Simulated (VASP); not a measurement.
# GaIr (Pm-3m) in VASP: single point with PBEsol

Aim: the single point of GaIr with PBEsol.

All numbers are computed with VASP 6.6.1; they aren't measurements. Logs are shortened: lines on timing, memory, paths and dates and some standing lists are left out, and cuts for length are marked.

## Step 1: The cell of the first run

The structure is cubic, space group Pm-3m (No. 221). Conventional cell: a = 3.004 Å, b = 3.004 Å, c = 3.004 Å, α = 90.00°, β = 90.00°, γ = 90.00°. Within 3.4 Å of Ga (site symmetry m-3m) lie 8 Ir at 2.60 Å and 6 Ga at 3.00 Å. Within 3.4 Å of Ir (site symmetry m-3m) lie 8 Ga at 2.60 Å and 6 Ir at 3.00 Å.

## Step 2: Single point, PBEsol

The input, INCAR:

```
ALGO = Normal
EDIFF = 1E-7
ENCUT = 520
GGA = PS
ISIF = 2
ISMEAR = 0
LASPH = True
LCHARG = False
LREAL = False
LWAVE = False
NBANDS = 18
NELM = 60
PREC = Accurate
SIGMA = 0.15
```

The input, KPOINTS:

```
k-points
0
Gamma
  18 18 18
```

The input, POSCAR:

```
GaIr
1.0
    3.0040000000      0.0000000000      0.0000000000
    0.0000000000      3.0040000000      0.0000000000
    0.0000000000      0.0000000000      3.0040000000
Ga Ir
1 1
Direct
    0.0000000000      0.0000000000      0.0000000000
    0.5000000000      0.5000000000      0.5000000000
```

Potentials or basis: VASP PAW PBE potentials, release 64 (Ga_d, Ir).

Command:

```
> cat potpaw_PBE.64/Ga_d/POTCAR potpaw_PBE.64/Ir/POTCAR > POTCAR
> mpirun -np 1 vasp_std > vasp.out
```

OUTCAR:

```text
EDIFF = 1E-7
   ENCUT = 520
   GGA = PS
   ISIF = 2
   ISMEAR = 0
   LASPH = True
   LREAL = False
   NELM = 60
   PREC = Accurate

 ion  position               nearest neighbor table
   1  0.000  0.000  0.000-   2 2.60   2 2.60   2 2.60   2 2.60   2 2.60   2 2.60   2 2.60   2 2.60

   2  0.500  0.500  0.500-   1 2.60   1 2.60   1 2.60   1 2.60   1 2.60   1 2.60   1 2.60   1 2.60

  LATTYP: Found a simple cubic cell.
 ALAT       =     3.0040000000

  Lattice vectors:

 A1 = (   3.0040000000,   0.0000000000,   0.0000000000)
 A2 = (   0.0000000000,   3.0040000000,   0.0000000000)
 A3 = (   0.0000000000,   0.0000000000,   3.0040000000)

Analysis of symmetry for initial positions (statically):
=====================================================================
 Subroutine PRICEL returns:
 Original cell was already a primitive cell.

 Routine SETGRP: Setting up the symmetry group for a
 simple cubic supercell.

 Subroutine GETGRP returns: Found 48 space group operations
 (whereof 48 operations were pure point group operations)
 out of a pool of 48 trial point group operations.

The static configuration has the point symmetry O_h .

Analysis of symmetry for dynamics (positions and initial velocities):
=====================================================================
 Subroutine PRICEL returns:
 Original cell was already a primitive cell.

 Routine SETGRP: Setting up the symmetry group for a
 simple cubic supercell.

 Subroutine GETGRP returns: Found 48 space group operations
 (whereof 48 operations were pure point group operations)
 out of a pool of 48 trial point group operations.

The dynamic configuration has the point symmetry O_h .

 Subroutine INISYM returns: Found 48 space group operations
 (whereof 48 operations are pure point group operations),
 and found     1 'primitive' translations

----------------------------------------------------------------------------------------

                                     Primitive cell

  volume of cell :      27.1081

  direct lattice vectors                    reciprocal lattice vectors
     3.004000000  0.000000000  0.000000000     0.332889481  0.000000000  0.000000000
     0.000000000  3.004000000  0.000000000     0.000000000  0.332889481  0.000000000
     0.000000000  0.000000000  3.004000000     0.000000000  0.000000000  0.332889481

  length of vectors
     3.004000000  3.004000000  3.004000000     0.332889481  0.332889481  0.332889481

  position of ions in fractional coordinates (direct lattice)
     0.000000000  0.000000000  0.000000000
     0.500000000  0.500000000  0.500000000

  ion indices of the primitive-cell ions
   primitive index   ion index
                 1           1
                 2           2

----------------------------------------------------------------------------------------

 KPOINTS: k-points

Automatic generation of k-mesh.
 Grid dimensions read from file:
 generate k-points for:   18   18   18

 Generating k-lattice:

  Cartesian coordinates                     Fractional coordinates (reciprocal lattice)
     0.018493860  0.000000000  0.000000000     0.055555556  0.000000000  0.000000000
     0.000000000  0.018493860  0.000000000     0.000000000  0.055555556  0.000000000
     0.000000000  0.000000000  0.018493860     0.000000000  0.000000000  0.055555556

  Length of vectors
     0.018493860  0.018493860  0.018493860

  Shift w.r.t. Gamma in fractional coordinates (k-lattice)
     0.000000000  0.000000000  0.000000000

 Subroutine IBZKPT returns following result:
 ===========================================

 Found    220 irreducible k-points:

 Following reciprocal coordinates:
            Coordinates               Weight
  0.000000  0.000000  0.000000      1.000000
  0.055556  0.000000  0.000000      6.000000
  0.111111  0.000000  0.000000      6.000000
  0.166667  0.000000  0.000000      6.000000
  0.222222  0.000000  0.000000      6.000000
  0.277778  0.000000  0.000000      6.000000
[... 16 lines left out ...]
  0.277778  0.111111  0.000000     24.000000
  0.333333  0.111111  0.000000     24.000000
 [... further k-points ...]
   k-points           NKPTS =    220   k-points in BZ     NKDIM =    220   number of bands    NBANDS=     18
   number of dos      NEDOS =    301   number of ions     NIONS =      2
   total plane-waves  NPLWV =  13824
   dimension x,y,z NGX =    24 NGY =   24 NGZ =   24
   dimension x,y,z NGXF=    48 NGYF=   48 NGZF=   48
   ions per type =               1   1
   NGX,Y,Z   is equivalent  to a cutoff of  13.28, 13.28, 13.28 a.u.
   NGXF,Y,Z  is equivalent  to a cutoff of  26.56, 26.56, 26.56 a.u.
 SYSTEM =  unknown system
   PREC   = accura    normal or accurate (medium, high low for compatibility)
   ISTART =      0    job   : 0-new  1-cont  2-samecut
   ICHARG =      2    charge: 1-file 2-atom 10-const
   ISPIN  =      1    spin polarized calculation?
   LNONCOLLINEAR =      F non collinear calculations
   LSORBIT =      F    spin-orbit coupling
   LASPH  =      T    aspherical Exc in radial PAW
   ENCUT  =  520.0 eV  38.22 Ry    6.18 a.u.   5.59  5.59  5.59*2*pi/ulx,y,z
   NELM   =     60;   NELMIN=  2; NELMDL= -5     # of ELM steps
   EDIFF  = 0.1E-06   stopping-criterion for ELM
   LREAL  =      F    real-space projection
   EDIFFG = 0.1E-05   stopping-criterion for IOM
   NSW    =      0    number of steps for IOM
   IBRION =     -1    ionic relax: 0-MD 1-quasi-New 2-CG
   NFREE  =      0    steps in history (QN), initial steepest desc. (CG)
   ISIF   =      2    stress and relaxation
   ISYM   =      2    0-nonsym 1-usesym 2-fastsym
   POTIM  = 0.5000    time-step for ionic-motion
   TEBEG  =    0.0;   TEEND  =   0.0 temperature during run
   PSTRESS=    0.0 pullay stress
   NELECT =      22.0000    total number of electrons
   NUPDOWN=      -1.0000    fix difference up-down
   EMIN   =  10.00;   EMAX   =-10.00  energy-range for DOS
   EFERMI =   0.00;   METHOD = LEGACY
   ISMEAR =     0;   SIGMA  =   0.15  broadening in eV -4-tet -1-fermi 0-gaus
   EFERMI_NEDOS =   21; number of points for ismear=-14 and -15
   IALGO  =     38    algorithm
   IMIX   =      4    mixing-type and parameters
     AMIX     =   0.40;   BMIX     =  1.00
     AMIX_MAG =   1.60;   BMIX_MAG =  1.00
  volume/ion in A,a.u.               =      13.55        91.47
  Fermi-wavevector in a.u.,A,eV,Ry     =   1.527035  2.885679 31.726574  2.331837
  Thomas-Fermi vector in A             =   2.634987
   LORBIT       =      0    0 simple, 1 ext, 2 COOP (PROOUT), +10 PAW based schemes
   GGA     = PS    functional components
   LHFCALC =     F    Hartree Fock is set to
   AEXX    =    0.0000 exact exchange contribution
   IVDW    =     0    specifies the selected vdW correction
   LEPSILON=     F    determine dielectric tensor
   LRPA    =     F    only Hartree local field effects (RPA)
 non-spin polarized calculation
 Gauss-broadening in eV      SIGMA  =   0.15
  energy-cutoff  :      520.00
  volume of cell :       27.11
 maximum number of plane-waves:       743
 NGX is ok and might be reduce to    24
   NGX = 11   NGY = 11   NGZ = 11

 number of electron      22.0000007 magnetization

 Free energy of the ion-electron system (eV)
  ---------------------------------------------------
  ext. energy  EPLUGINS =         0.00000000
  ---------------------------------------------------
  free energy    TOTEN  =       -13.98502758 eV

  energy without entropy =      -13.97738100  energy(sigma->0) =      -13.98120429

 E-fermi :  10.0575     XC(G=0): -13.6565

 val. band max:       10.0275790400   @ k =   0.5000   0.3889   0.0000
 cond. band min:      10.0653098904   @ k =   0.5000   0.3889   0.0556
 fundamental gap:      0.0377308504
 Fermi energy:        10.0574680558

 k-point     1 :       0.0000    0.0000    0.0000
  band No.  band energies     occupation
      1      -5.5675      2.00000
      2      -5.5675      2.00000
      3      -5.2976      2.00000
      4      -5.2976      2.00000
      5      -5.2976      2.00000
      6      -3.0601      2.00000
[... 10 lines left out ...]
     17      22.6658      0.00000
     18      28.2211      0.00000

 k-point     2 :       0.0556    0.0000    0.0000
  band No.  band energies     occupation
      1      -5.5653      2.00000
      2      -5.5597      2.00000
      3      -5.2992      2.00000
      4      -5.2992      2.00000
      5      -5.2966      2.00000
      6      -2.9975      2.00000
[... 10 lines left out ...]
     17      22.8783      0.00000
     18      28.2750      0.00000

 k-point     3 :       0.1111    0.0000    0.0000
  band No.  band energies     occupation
      1      -5.5590      2.00000
      2      -5.5375      2.00000
      3      -5.3037      2.00000
      4      -5.3037      2.00000
      5      -5.2937      2.00000
      6      -2.8107      2.00000
[... 10 lines left out ...]
     17      23.6045      0.00000
     18      28.3160      0.00000

 k-point     4 :       0.1667    0.0000    0.0000
  band No.  band energies     occupation
      1      -5.5493      2.00000
      2      -5.5037      2.00000
      3      -5.3106      2.00000
      4      -5.3106      2.00000
      5      -5.2893      2.00000
      6      -2.5030      2.00000
[... 375 lines left out ...]
      4      -5.3261      2.00000
      5      -5.2882      2.00000
      6      -1.8384      2.00000
[... 10 lines left out ...]
     17      25.6816      0.00000
     18      26.4000      0.00000

 k-point    23 :       0.2778    0.1111    0.0000
  band No.  band energies     occupation
      1      -5.5067      2.00000
      2      -5.4047      2.00000
      3      -5.3502      2.00000
      4      -5.3350      2.00000
      5      -5.2862      2.00000
      6      -1.3153      2.00000
[... 10 lines left out ...]
     17      24.3636      0.00000
     18      26.3140      0.00000

 k-point    24 :       0.3333    0.1111    0.0000
  band No.  band energies     occupation
      1      -5.4960      2.00000
      2      -5.3653      2.00000
      3      -5.3617      2.00000
      4      -5.3434      2.00000
      5      -5.2845      2.00000
      6      -0.6976      2.00000
[... 10 lines left out ...]
     17      23.0568      0.00000
     18      25.0654      0.00000

 [... further k-points ...]
[... 5 lines left out ...]
  --------------------------------------------------------------------------------------
  -------------------------------------------------------------------------------------
  Total        0.7848490      0.7848490      0.7848490     -0.0000000      0.0000000     -0.0000000
  in kB       46.3870661     46.3870661     46.3870661     -0.0000000      0.0000000     -0.0000000
  external PRESSURE =      46.3870661 kB  Pullay stress =       0.0000000 kB

 VOLUME and BASIS-vectors are now :
 -----------------------------------------------------------------------------
  energy-cutoff  :      520.00
  volume of cell :       27.11
      direct lattice vectors                 reciprocal lattice vectors
     3.004000000  0.000000000  0.000000000     0.332889481  0.000000000  0.000000000
     0.000000000  3.004000000  0.000000000     0.000000000  0.332889481  0.000000000
     0.000000000  0.000000000  3.004000000     0.000000000  0.000000000  0.332889481

 POSITION                                       TOTAL-FORCE (eV/Angst)
 -----------------------------------------------------------------------------------
      0.00000      0.00000      0.00000         0.000000      0.000000      0.000000
      1.50200      1.50200      1.50200         0.000000      0.000000      0.000000
 -----------------------------------------------------------------------------------
    total drift:                                0.000000      0.000000     -0.000000

  FREE ENERGIE OF THE ION-ELECTRON SYSTEM (eV)
  ---------------------------------------------------
  free  energy   TOTEN  =       -13.9850275770 eV

  energy  without entropy=      -13.9773810032  energy(sigma->0) =      -13.98120429
```

It took 55 s on 1 thread of AMD EPYC 7R13 (Zen 3), shared host; peak memory 0.2 GiB.

Results:

```
Free energy            : -13.9850 eV
Pressure               : 4.6 GPa
Band gap on the k mesh : zero (bands 11 and 12 overlap by 0.77 eV)
```

Caveat: the cell stands under pressure; the PAW data sets were made with another functional, which shifts forces and pressure a little; spin-orbit coupling is left out, which moves the levels of the heavy elements.

The gap in the log of VASP goes by the Fermi energy; the results here count the filled bands.